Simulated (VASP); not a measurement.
# IrPt (R-3m) in VASP: further runs

IrPt is run at these levels: PBEsol; tasks: single point.

Program: VASP 6.6.1. These are calculated values, not measurements. Logs are shortened: lines on timing, memory, paths and dates and some standing lists are left out, and cuts for length are marked.

### Step 1. The cell of the first run

It takes space group R-3m (No. 166, trigonal). The conventional cell has a = 2.940 Å, b = 2.940 Å, c = 12.113 Å, α = 90.00°, β = 90.00°, γ = 120.00°. Ir (site symmetry -3m) has 6 Pt at 2.64 Å and 6 Ir at 2.94 Å within 3.5 Å. Pt (site symmetry -3m) has 6 Ir at 2.64 Å and 6 Pt at 2.94 Å within 3.5 Å.

### Step 2. Single point, PBEsol

Contents of INCAR:

```
SYSTEM = IrPt
ALGO     = Fast           ! electronic algorithm
EDIFF    = 1E-6           ! SCF threshold, eV
ENCUT    = 520            ! plane-wave cutoff, eV
GGA      = PS             ! functional
ISIF     = 2              ! what is computed and relaxed
ISMEAR   = 0              ! smearing method
LASPH    = .True.         ! aspherical terms in the spheres
LCHARG   = .False.        ! write CHGCAR
LREAL    = .False.        ! projectors in reciprocal space
LWAVE    = .False.        ! write WAVECAR
NBANDS   = 16             ! bands
NELM     = 100            ! most SCF steps
PREC     = Accurate       ! precision mode
SIGMA    = 0.15           ! smearing width, eV
```

Contents of KPOINTS:

```
k-points
0
Gamma
  18 18 18
  0 0 0
```

Contents of POSCAR:

```
IrPt
1.0
    1.4699372860      0.8486686878      4.0376550529
   -1.4699372860      0.8486686878      4.0376550529
    0.0000000000     -1.6973373756      4.0376550529
Ir Pt
1 1
Direct
    0.0000000000      0.0000000000      0.0000000000
    0.5000000000      0.5000000000      0.5000000000
```

Potentials or basis: VASP PAW PBE potentials, release 64 (Ir, Pt).

Run with:

```
cat potpaw_PBE.64/Ir/POTCAR potpaw_PBE.64/Pt/POTCAR > POTCAR
mpirun -np 1 vasp_std > vasp.out
```

OUTCAR:

```text
SYSTEM = IrPt
   EDIFF = 1E-6
   ENCUT = 520
   GGA = PS
   ISIF = 2
   ISMEAR = 0
   LASPH = .True.
   LREAL = .False.
   NELM = 100
   PREC = Accurate

 ion  position               nearest neighbor table
   1  0.000  0.000  0.000-   2 2.64   2 2.64   2 2.64   2 2.64   2 2.64   2 2.64
   2  0.500  0.500  0.500-   1 2.64   1 2.64   1 2.64   1 2.64   1 2.64   1 2.64

  LATTYP: Found a trigonal (rhomboedric) cell.
 ALAT       =     4.3799101010
 COS(alpha) =     0.7747331869

  Lattice vectors:

 A1 = (   1.4699372860,   0.8486686878,   4.0376550529)
 A2 = (  -1.4699372860,   0.8486686878,   4.0376550529)
 A3 = (   0.0000000000,  -1.6973373756,   4.0376550529)

Analysis of symmetry for initial positions (statically):
=====================================================================
 Subroutine PRICEL returns:
 Original cell was already a primitive cell.

 Routine SETGRP: Setting up the symmetry group for a
 trigonal (rhombohedral) supercell.

 Subroutine GETGRP returns: Found 12 space group operations
 (whereof 12 operations were pure point group operations)
 out of a pool of 12 trial point group operations.

The static configuration has the point symmetry D_3d.

Analysis of symmetry for dynamics (positions and initial velocities):
=====================================================================
 Subroutine PRICEL returns:
 Original cell was already a primitive cell.

 Routine SETGRP: Setting up the symmetry group for a
 trigonal (rhombohedral) supercell.

 Subroutine GETGRP returns: Found 12 space group operations
 (whereof 12 operations were pure point group operations)
 out of a pool of 12 trial point group operations.

The dynamic configuration has the point symmetry D_3d.

 Subroutine INISYM returns: Found 12 space group operations
 (whereof 12 operations are pure point group operations),
 and found     1 'primitive' translations

----------------------------------------------------------------------------------------

                                     Primitive cell

  volume of cell :      30.2216

  direct lattice vectors                    reciprocal lattice vectors
     1.469937286  0.848668688  4.037655053     0.340150566  0.196386021  0.082556169
    -1.469937286  0.848668688  4.037655053    -0.340150566  0.196386021  0.082556169
     0.000000000 -1.697337376  4.037655053     0.000000000 -0.392772042  0.082556169

  length of vectors
     4.379910101  4.379910101  4.379910101     0.401354454  0.401354454  0.401354454

  position of ions in fractional coordinates (direct lattice)
     0.000000000  0.000000000  0.000000000
     0.500000000  0.500000000  0.500000000

  ion indices of the primitive-cell ions
   primitive index   ion index
                 1           1
                 2           2

----------------------------------------------------------------------------------------

 KPOINTS: k-points

Automatic generation of k-mesh.
 Grid dimensions read from file:
 generate k-points for:   18   18   18

 Generating k-lattice:

  Cartesian coordinates                     Fractional coordinates (reciprocal lattice)
     0.018897254  0.010910334  0.004586454     0.055555556  0.000000000  0.000000000
    -0.018897254  0.010910334  0.004586454     0.000000000  0.055555556  0.000000000
     0.000000000 -0.021820669  0.004586454     0.000000000  0.000000000  0.055555556

  Length of vectors
     0.022297470  0.022297470  0.022297470

  Shift w.r.t. Gamma in fractional coordinates (k-lattice)
     0.000000000  0.000000000  0.000000000

 Subroutine IBZKPT returns following result:
 ===========================================

 Found    580 irreducible k-points:

 Following reciprocal coordinates:
            Coordinates               Weight
  0.000000  0.000000  0.000000      1.000000
  0.055556  0.000000 -0.000000      6.000000
  0.111111  0.000000 -0.000000      6.000000
  0.166667 -0.000000  0.000000      6.000000
  0.222222 -0.000000 -0.000000      6.000000
  0.277778 -0.000000  0.000000      6.000000
[... 16 lines left out ...]
 -0.277778  0.055556  0.000000     12.000000
 -0.222222  0.055556  0.000000     12.000000
 [... further k-points ...]
   k-points           NKPTS =    580   k-points in BZ     NKDIM =    580   number of bands    NBANDS=     16
   number of dos      NEDOS =    301   number of ions     NIONS =      2
   total plane-waves  NPLWV =  46656
   dimension x,y,z NGX =    36 NGY =   36 NGZ =   36
   dimension x,y,z NGXF=    72 NGYF=   72 NGZF=   72
   ions per type =               1   1
   NGX,Y,Z   is equivalent  to a cutoff of  13.66, 13.66, 13.66 a.u.
   NGXF,Y,Z  is equivalent  to a cutoff of  27.33, 27.33, 27.33 a.u.
 SYSTEM =  IrPt
   PREC   = accura    normal or accurate (medium, high low for compatibility)
   ISTART =      0    job   : 0-new  1-cont  2-samecut
   ICHARG =      2    charge: 1-file 2-atom 10-const
   ISPIN  =      1    spin polarized calculation?
   LNONCOLLINEAR =      F non collinear calculations
   LSORBIT =      F    spin-orbit coupling
   LASPH  =      T    aspherical Exc in radial PAW
   ENCUT  =  520.0 eV  38.22 Ry    6.18 a.u.   8.14  8.14  8.14*2*pi/ulx,y,z
   NELM   =    100;   NELMIN=  2; NELMDL= -5     # of ELM steps
   EDIFF  = 0.1E-05   stopping-criterion for ELM
   LREAL  =      F    real-space projection
   EDIFFG = 0.1E-04   stopping-criterion for IOM
   NSW    =      0    number of steps for IOM
   IBRION =     -1    ionic relax: 0-MD 1-quasi-New 2-CG
   NFREE  =      0    steps in history (QN), initial steepest desc. (CG)
   ISIF   =      2    stress and relaxation
   ISYM   =      2    0-nonsym 1-usesym 2-fastsym
   POTIM  = 0.5000    time-step for ionic-motion
   TEBEG  =    0.0;   TEEND  =   0.0 temperature during run
   PSTRESS=    0.0 pullay stress
   NELECT =      19.0000    total number of electrons
   NUPDOWN=      -1.0000    fix difference up-down
   EMIN   =  10.00;   EMAX   =-10.00  energy-range for DOS
   EFERMI =   0.00;   METHOD = LEGACY
   ISMEAR =     0;   SIGMA  =   0.15  broadening in eV -4-tet -1-fermi 0-gaus
   EFERMI_NEDOS =   21; number of points for ismear=-14 and -15
   IALGO  =     68    algorithm
   IMIX   =      4    mixing-type and parameters
     AMIX     =   0.40;   BMIX     =  1.00
     AMIX_MAG =   1.60;   BMIX_MAG =  1.00
  volume/ion in A,a.u.               =      15.11       101.97
  Fermi-wavevector in a.u.,A,eV,Ry     =   1.402448  2.650243 26.760774  1.966861
  Thomas-Fermi vector in A             =   2.525209
   LORBIT       =      0    0 simple, 1 ext, 2 COOP (PROOUT), +10 PAW based schemes
   GGA     = PS    functional components
   LHFCALC =     F    Hartree Fock is set to
   AEXX    =    0.0000 exact exchange contribution
   IVDW    =     0    specifies the selected vdW correction
   LEPSILON=     F    determine dielectric tensor
   LRPA    =     F    only Hartree local field effects (RPA)
 non-spin polarized calculation
 RMM-DIIS sequential band-by-band and
 Gauss-broadening in eV      SIGMA  =   0.15
  energy-cutoff  :      520.00
  volume of cell :       30.22
 maximum number of plane-waves:       844
 NGX is ok and might be reduce to    36
   NGX = 17   NGY = 17   NGZ = 17

 number of electron      19.0000000 magnetization

 Free energy of the ion-electron system (eV)
  ---------------------------------------------------
  ext. energy  EPLUGINS =         0.00000000
  ---------------------------------------------------
  free energy    TOTEN  =       -16.08787740 eV

  energy without entropy =      -16.05967613  energy(sigma->0) =      -16.07377676

 E-fermi :  10.0116     XC(G=0): -13.6403

 val. band max:       10.0110587446   @ k =  -0.3889  -0.3889   0.2222
 cond. band min:      10.0117508801   @ k =  -0.3333  -0.4444   0.1667
 fundamental gap:      0.0006921355
 Fermi energy:        10.0115972782

 k-point     1 :       0.0000    0.0000    0.0000
  band No.  band energies     occupation
      1      -0.2770      2.00000
      2       2.9287      2.00000
      3       5.2688      2.00000
      4       5.2688      2.00000
      5       5.8572      2.00000
      6       5.8572      2.00000
[... 8 lines left out ...]
     15      24.4211      0.00000
     16      26.8614      0.00000

 k-point     2 :       0.0556    0.0000   -0.0000
  band No.  band energies     occupation
      1      -0.1741      2.00000
      2       3.0064      2.00000
      3       5.2471      2.00000
      4       5.3087      2.00000
      5       5.7948      2.00000
      6       5.9213      2.00000
[... 8 lines left out ...]
     15      24.5623      0.00000
     16      26.5478      0.00000

 k-point     3 :       0.1111    0.0000   -0.0000
  band No.  band energies     occupation
      1       0.1295      2.00000
      2       3.2324      2.00000
      3       5.1869      2.00000
      4       5.4250      2.00000
      5       5.6262      2.00000
      6       6.1096      2.00000
[... 8 lines left out ...]
     15      24.9570      0.00000
     16      25.7311      0.00000

 k-point     4 :       0.1667   -0.0000    0.0000
  band No.  band energies     occupation
      1       0.6182      2.00000
      2       3.5842      2.00000
      3       5.1022      2.00000
      4       5.3989      2.00000
      5       5.6085      2.00000
      6       6.4090      2.00000
[... 8 lines left out ...]
     15      25.1724      0.00000
     16      25.4648      0.00000
[... 324 lines left out ...]
 k-point    22 :      -0.3333    0.0556    0.0000
  band No.  band energies     occupation
      1       3.1151      2.00000
      2       4.4394      2.00000
      3       4.9767      2.00000
      4       5.2809      2.00000
      5       6.1851      2.00000
      6       6.5449      2.00000
[... 8 lines left out ...]
     15      21.9509      0.00000
     16      24.6624      0.00000

 k-point    23 :      -0.2778    0.0556    0.0000
  band No.  band energies     occupation
      1       2.3824      2.00000
      2       4.4460      2.00000
      3       4.9471      2.00000
      4       5.0879      2.00000
      5       6.0338      2.00000
      6       6.8907      2.00000
[... 8 lines left out ...]
     15      22.8396      0.00000
     16      24.9373      0.00000

 k-point    24 :      -0.2222    0.0556    0.0000
  band No.  band energies     occupation
      1       1.6290      2.00000
      2       4.2124      2.00000
      3       4.9993      2.00000
      4       5.0473      2.00000
      5       5.8283      2.00000
      6       7.0806      2.00000
[... 8 lines left out ...]
     15      24.1377      0.00000
     16      25.0693      0.00000

 [... further k-points ...]

------------------------ aborting loop because EDIFF is reached ----------------------------------------

  FORCE on cell =-STRESS in cart. coord.  units (eV):
  Direction    XX          YY          ZZ          XY          YZ          ZX
  --------------------------------------------------------------------------------------
  -------------------------------------------------------------------------------------
  Total       -3.3042210     -3.3042210      5.5362129      0.0000000     -0.0000000      0.0000000
  in kB     -175.1710046   -175.1710046    293.4985204      0.0000000     -0.0000000      0.0000000
  external PRESSURE =     -18.9478296 kB  Pullay stress =       0.0000000 kB

 VOLUME and BASIS-vectors are now :
 -----------------------------------------------------------------------------
  energy-cutoff  :      520.00
  volume of cell :       30.22
      direct lattice vectors                 reciprocal lattice vectors
     1.469937286  0.848668688  4.037655053     0.340150566  0.196386021  0.082556169
    -1.469937286  0.848668688  4.037655053    -0.340150566  0.196386021  0.082556169
     0.000000000 -1.697337376  4.037655053     0.000000000 -0.392772042  0.082556169

 POSITION                                       TOTAL-FORCE (eV/Angst)
 -----------------------------------------------------------------------------------
      0.00000      0.00000      0.00000         0.000000      0.000000      0.000000
      0.00000      0.00000      6.05648        -0.000000      0.000000      0.000000
 -----------------------------------------------------------------------------------
    total drift:                                0.000000     -0.000000      0.000000

  FREE ENERGIE OF THE ION-ELECTRON SYSTEM (eV)
  ---------------------------------------------------
  free  energy   TOTEN  =       -16.0878773989 eV

  energy  without entropy=      -16.0596761278  energy(sigma->0) =      -16.07377676
```

Wall time 4 min (1 thread of Intel Xeon 6975P-C (Granite Rapids), shared host); peak memory 0.48 GiB.

Results:

* Free energy: -16.0879 eV
* Pressure: -1.9 GPa
* Band gap on the k mesh: zero (an odd number of electrons rules out a gap without spin polarisation)

Stress tensor (GPa, compression positive):
```
-17.52   0.00   0.00
  0.00 -17.52   0.00
  0.00   0.00  29.35
```

Caveat: the PAW data sets were made with another functional, which shifts forces and pressure a little; spin-orbit coupling is left out, which moves the levels of the heavy elements.

### Step 3. Single point, PBEsol

Contents of INCAR:

```
SYSTEM = IrPt
ALGO = Fast ; EDIFF = 1E-7
ENCUT = 520 ; GGA = PS
ISIF = 2 ; ISMEAR = 0
LASPH = .True. ; LCHARG = .False.
LREAL = .False. ; LWAVE = .False.
NBANDS = 16 ; NELM = 80
PREC = Accurate ; SIGMA = 0.15
```

KPOINTS is that of step 2.

Contents of POSCAR:

```
IrPt
1.0
    1.3103220000      0.7565147594      5.0812523080
   -1.3103220000      0.7565147594      5.0812523080
    0.0000000000     -1.5130295189      5.0812523080
Ir Pt
1 1
Direct
    0.0000000000      0.0000000000      0.0000000000
    0.5000000000      0.5000000000      0.5000000000
```

Potentials or basis: VASP PAW PBE potentials, release 64 (Ir, Pt).

Run with:

```
cat potpaw_PBE.64/Ir/POTCAR potpaw_PBE.64/Pt/POTCAR > POTCAR
mpirun -np 1 vasp_std > vasp.out
```

Run time: 7.2 min. Hardware: 1 thread of Intel Xeon 6975P-C (Granite Rapids), shared host; peak memory 0.51 GiB.

It converged, with:

| Property | Result |
| --- | --- |
| Free energy | -16.0670 eV |
| Pressure | 0.6 GPa |
| Band gap on the k mesh | zero (an odd number of electrons rules out a gap without spin polarisation) |

Stress tensor (GPa, compression positive):
```
 14.81   0.00   0.00
  0.00  14.81   0.00
  0.00   0.00 -27.80
```

Levels at points of the mesh, in eV from the Fermi level:
```
           k point  band 5  band 6  band 7  band 8  band 9  band 10  band 11  band 12  band 13  band 14
(0.00, 0.00, 0.00)   -3.96   -3.19   -3.19   -1.85   -1.03    -1.03     0.48     0.48     3.81    13.36
(0.50, 0.00, 0.00)   -3.21   -2.74   -1.86   -0.94    0.75     2.11     3.32     3.57     7.51     8.28
(0.50, 0.50, 0.00)   -2.59   -0.62    0.03    0.08    0.67     0.75     1.88     2.11     7.36     9.56
(0.50, 0.50, 0.50)   -3.90   -3.90   -3.12   -3.12   -0.95    -0.95     0.12     0.12     9.73    10.07
```

Caveat: the PAW data sets were made with another functional, which shifts forces and pressure a little; spin-orbit coupling is left out, which moves the levels of the heavy elements.

(Continued in part 2 of 2.)
